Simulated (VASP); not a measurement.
# Ba2NF (P4/mmm) in VASP: a series of runs

Runs on Ba2NF. Level: PBE. Tasks: relaxation of cell and atoms, single point.

Program: VASP 6.6.1. These are calculated values, not measurements. Logs are shortened: lines on timing, memory, paths and dates and some standing lists are left out, and cuts for length are marked.

## (1) The crystal as given

The structure is tetragonal, space group P4/mmm (No. 123). Conventional cell: a = 4.108 Å, b = 4.108 Å, c = 5.599 Å, α = 90.00°, β = 90.00°, γ = 90.00°. Ba (site symmetry 4/mmm) is surrounded by 2 F at 2.80 Å and 4 N at 2.90 Å. Ba (site symmetry 4/mmm) is surrounded by 2 N at 2.80 Å and 4 F at 2.90 Å. F (site symmetry 4/mmm) is surrounded by 6 Ba at 2.80 to 2.90 Å. N (site symmetry 4/mmm) has 6 Ba at 2.80 to 2.90 Å as nearest neighbours.

The cell comes from a database or a generator and needn't be the stable form of this composition.

## (2) Relaxation of cell and atoms, PBE

Contents of INCAR:

```
SYSTEM = Ba2NF
PREC = Accurate ; ENCUT = 600
EDIFF = 1E-6 ; ISMEAR = -1
SIGMA = 0.05 ; LREAL = .FALSE.
LASPH = .TRUE. ; NELM = 100
ALGO = Fast ; ISIF = 3
LWAVE = .FALSE. ; LCHARG = .FALSE.
GGA = PE ; IBRION = 2
NSW = 40 ; EDIFFG = -0.01
PSTRESS = 0
```

Contents of KPOINTS:

```
Automatic mesh
0
G
  5 5 4
  0 0 0
```

Contents of POSCAR:

```
Ba2NF
1.0
    4.1081960000      0.0000000000      0.0000000000
    0.0000000000      4.1081960000      0.0000000000
    0.0000000000      0.0000000000      5.5987570000
Ba F N
2 1 1
Direct
    0.5000000000      0.5000000000      0.5000000000
    0.0000000000      0.0000000000      0.0000000000
    0.5000000000      0.5000000000      0.0000000000
    0.0000000000      0.0000000000      0.5000000000
```

Potentials or basis: VASP PAW PBE potentials, release 64 (Ba_sv, F, N).

Launch:

```console
$ cat potpaw_PBE.64/Ba_sv/POTCAR potpaw_PBE.64/F/POTCAR potpaw_PBE.64/N/POTCAR > POTCAR
$ mpirun -np 1 vasp_std > vasp.out
```

OUTCAR:

```text
SYSTEM = Ba2NF
   PREC = Accurate
   ENCUT = 600
   EDIFF = 1E-6
   ISMEAR = -1
   LREAL = .FALSE.
   LASPH = .TRUE.
   NELM = 100
   ISIF = 3
   GGA = PE
   IBRION = 2
   NSW = 40
   EDIFFG = -0.01
   PSTRESS = 0

 ion  position               nearest neighbor table
   1  0.500  0.500  0.500-   3 2.80   3 2.80   4 2.90   4 2.90   4 2.90   4 2.90   2 4.03   2 4.03
                             2 4.03   2 4.03   2 4.03   2 4.03   2 4.03   2 4.03
   2  0.000  0.000  0.000-   4 2.80   4 2.80   3 2.90   3 2.90   3 2.90   3 2.90   1 4.03   1 4.03
                             1 4.03   1 4.03   1 4.03   1 4.03   1 4.03   1 4.03
   3  0.500  0.500  0.000-   1 2.80   1 2.80   2 2.90   2 2.90   2 2.90   2 2.90
   4  0.000  0.000  0.500-   2 2.80   2 2.80   1 2.90   1 2.90   1 2.90   1 2.90

  LATTYP: Found a simple tetragonal cell.
 ALAT       =     4.1081960000
 C/A-ratio  =     1.3628261651

  Lattice vectors:

 A1 = (   4.1081960000,   0.0000000000,   0.0000000000)
 A2 = (   0.0000000000,   4.1081960000,   0.0000000000)
 A3 = (   0.0000000000,   0.0000000000,   5.5987570000)

Analysis of symmetry for initial positions (statically):
=====================================================================
 Subroutine PRICEL returns:
 Original cell was already a primitive cell.

 Routine SETGRP: Setting up the symmetry group for a
 simple tetragonal supercell.

 Subroutine GETGRP returns: Found 16 space group operations
 (whereof 16 operations were pure point group operations)
 out of a pool of 16 trial point group operations.

The static configuration has the point symmetry D_4h.

Analysis of symmetry for dynamics (positions and initial velocities):
=====================================================================
 Subroutine PRICEL returns:
 Original cell was already a primitive cell.

 Routine SETGRP: Setting up the symmetry group for a
 simple tetragonal supercell.

 Subroutine GETGRP returns: Found 16 space group operations
 (whereof 16 operations were pure point group operations)
 out of a pool of 16 trial point group operations.

The dynamic configuration has the point symmetry D_4h.

 Subroutine INISYM returns: Found 16 space group operations
 (whereof 16 operations are pure point group operations),
 and found     1 'primitive' translations

----------------------------------------------------------------------------------------

                                     Primitive cell

  volume of cell :      94.4918

  direct lattice vectors                    reciprocal lattice vectors
     4.108196000  0.000000000  0.000000000     0.243415845  0.000000000  0.000000000
[... 78 lines left out ...]
   LNONCOLLINEAR =      F non collinear calculations
   LSORBIT =      F    spin-orbit coupling
   LASPH  =      T    aspherical Exc in radial PAW
   ENCUT  =  600.0 eV  44.10 Ry    6.64 a.u.   8.21  8.21 11.18*2*pi/ulx,y,z
   NELM   =    100;   NELMIN=  2; NELMDL= -5     # of ELM steps
   EDIFF  = 0.1E-05   stopping-criterion for ELM
   LREAL  =      F    real-space projection
   EDIFFG = -.1E-01   stopping-criterion for IOM
   NSW    =     40    number of steps for IOM
   IBRION =      2    ionic relax: 0-MD 1-quasi-New 2-CG
   NFREE  =      1    steps in history (QN), initial steepest desc. (CG)
   ISIF   =      3    stress and relaxation
   ISYM   =      2    0-nonsym 1-usesym 2-fastsym
   POTIM  = 0.5000    time-step for ionic-motion
   TEBEG  =    0.0;   TEEND  =   0.0 temperature during run
   PSTRESS=    0.0 pullay stress
   NELECT =      32.0000    total number of electrons
   NUPDOWN=      -1.0000    fix difference up-down
   EMIN   =  10.00;   EMAX   =-10.00  energy-range for DOS
   EFERMI =   0.00;   METHOD = LEGACY
   ISMEAR =    -1;   SIGMA  =   0.05  broadening in eV -4-tet -1-fermi 0-gaus
   EFERMI_NEDOS =   21; number of points for ismear=-14 and -15
   IALGO  =     68    algorithm
   IMIX   =      4    mixing-type and parameters
     AMIX     =   0.40;   BMIX     =  1.00
     AMIX_MAG =   1.60;   BMIX_MAG =  1.00
  volume/ion in A,a.u.               =      23.62       159.42
  Fermi-wavevector in a.u.,A,eV,Ry     =   1.141108  2.156382 17.716528  1.302128
  Thomas-Fermi vector in A             =   2.277809
   LORBIT       =      0    0 simple, 1 ext, 2 COOP (PROOUT), +10 PAW based schemes
   GGA     = PE    functional components
   LHFCALC =     F    Hartree Fock is set to
   AEXX    =    0.0000 exact exchange contribution
   IVDW    =     0    specifies the selected vdW correction
   LEPSILON=     F    determine dielectric tensor
   LRPA    =     F    only Hartree local field effects (RPA)
 conjugate gradient relaxation of ions
 non-spin polarized calculation
 RMM-DIIS sequential band-by-band and
  energy-cutoff  :      600.00
  volume of cell :       94.49
 maximum number of plane-waves:      3171
 NGX is ok and might be reduce to    36
   NGX = 17   NGY = 17   NGZ = 23

--------------------------------------- Ionic step        1  -------------------------------------------

 number of electron      31.9999999 magnetization

 Free energy of the ion-electron system (eV)
  ---------------------------------------------------
  ext. energy  EPLUGINS =         0.00000000
  ---------------------------------------------------
  free energy    TOTEN  =       -20.11925771 eV

  energy without entropy =      -20.11008074  energy(sigma->0) =      -20.11466923

------------------------ aborting loop because EDIFF is reached ----------------------------------------

  FORCE on cell =-STRESS in cart. coord.  units (eV):
  Direction    XX          YY          ZZ          XY          YZ          ZX
  --------------------------------------------------------------------------------------
  -------------------------------------------------------------------------------------
  Total        0.0818963      0.0818963     -0.1272648      0.0000000      0.0000000      0.0000000
  in kB        1.3886122      1.3886122     -2.1578690      0.0000000      0.0000000      0.0000000
  external PRESSURE =       0.2064518 kB  Pullay stress =       0.0000000 kB
[... 63 lines left out ...]
--------------------------------------- Ionic step        3  -------------------------------------------

 number of electron      31.9999999 magnetization

 Free energy of the ion-electron system (eV)
  ---------------------------------------------------
  ext. energy  EPLUGINS =         0.00000000
  ---------------------------------------------------
  free energy    TOTEN  =       -20.11960280 eV

  energy without entropy =      -20.11038061  energy(sigma->0) =      -20.11499171

 E-fermi :   3.5002     XC(G=0):  -9.2120

 val. band max:        3.3868039894   @ k =   0.0000   0.0000   0.2500
 cond. band min:       3.5091797179   @ k =   0.0000   0.0000   0.0000
 fundamental gap:      0.1223757284
 Fermi energy:         3.5001827886

 k-point     1 :       0.0000    0.0000    0.0000
  band No.  band energies     occupation
      1     -25.1447      2.00000
      2     -23.8291      2.00000
      3     -21.7115      2.00000
      4     -10.4603      2.00000
      5     -10.3870      2.00000
      6     -10.3870      2.00000
[... 434 lines left out ...]
  FREE ENERGIE OF THE ION-ELECTRON SYSTEM (eV)
  ---------------------------------------------------
  free  energy   TOTEN  =       -20.1196027982 eV

  energy  without entropy=      -20.1103806128  energy(sigma->0) =      -20.11499171

 reached required accuracy - stopping structural energy minimisation
```

OSZICAR:

```text
N       E                     dE             d eps       ncg     rms          rms(c)
DAV:   1     0.236278591853E+03    0.23628E+03   -0.16975E+04   720   0.164E+03
DAV:   2    -0.105078784475E+02   -0.24679E+03   -0.23666E+03  1064   0.298E+02
DAV:   3    -0.250472323008E+02   -0.14539E+02   -0.14416E+02   932   0.807E+01
DAV:   4    -0.255152512067E+02   -0.46802E+00   -0.46717E+00  1064   0.124E+01
[... 26 lines left out ...]
RMM:   2    -0.201198284529E+02    0.51296E-03   -0.74007E-04   757   0.178E-01    0.799E-02
RMM:   3    -0.201196631783E+02    0.16527E-03   -0.33003E-04   760   0.117E-01    0.437E-02
RMM:   4    -0.201196028937E+02    0.60285E-04   -0.11738E-04   758   0.753E-02    0.110E-02
RMM:   5    -0.201196031765E+02   -0.28287E-06   -0.20826E-05   747   0.263E-02    0.619E-03
RMM:   6    -0.201196027982E+02    0.37832E-06   -0.57932E-06   583   0.116E-02
   3 F= -.20119603E+02 E0= -.20114992E+02  d E =-.345092E-03
```

CONTCAR:

```text
Ba2NF
   1.00000000000000
     4.1161745949185065    0.0000000000000000    0.0000000000000000
     0.0000000000000000    4.1161745949185065    0.0000000000000000
    -0.0000000000000000    0.0000000000000000    5.5818599461309137
  Ba              F               N
     2     1     1
Direct
     0.5000000000000000    0.5000000000000000    0.5000000000000000
     0.0000000000000000    0.0000000000000000    0.0000000000000000
     0.5000000000000000    0.5000000000000000    0.0000000000000000
     0.0000000000000000    0.0000000000000000    0.5000000000000000

  0.00000000E+00  0.00000000E+00  0.00000000E+00
  0.00000000E+00  0.00000000E+00  0.00000000E+00
  0.00000000E+00  0.00000000E+00  0.00000000E+00
  0.00000000E+00  0.00000000E+00  0.00000000E+00
```

Wall time 46 s (1 thread of Intel Xeon 6975P-C (Granite Rapids), shared host); peak memory 0.27 GiB.

What came out:

* Free energy: -20.1196 eV
* Relaxed volume: 23.64 Å³/atom
* Relaxed cell: a = 4.116 Å, b = 4.116 Å, c = 5.582 Å, α = 90.00°, β = 90.00°, γ = 90.00°
* Space group after relaxing (to 0.05 Å): P4/mmm (No. 123)
* Energy gained by relaxing: 0.1 meV/atom
* Ionic steps: 3
* Pressure after relaxing: 0.0 GPa
* Band gap on the k mesh: none (metal or under the smearing width)

The path:
```csv
step,energy change (eV),largest force (eV/Å),pressure (GPa),volume (Å³)
1,0.0000,0.0000,0.02,94.49
2,-0.0003,0.0000,0.02,94.53
3,-0.0003,0.0000,0.02,94.57
```

Final structure:
```xyz
4
Lattice="4.1162 0.0000 0.0000 0.0000 4.1162 0.0000 0.0000 0.0000 5.5819" Properties=species:S:1:pos:R:3 pbc="T T T"
Ba    2.0581    2.0581    2.7909
Ba    0.0000    0.0000    0.0000
F     2.0581    2.0581    0.0000
N     0.0000    0.0000    2.7909
```

(Part 1 of 3 ends here.)
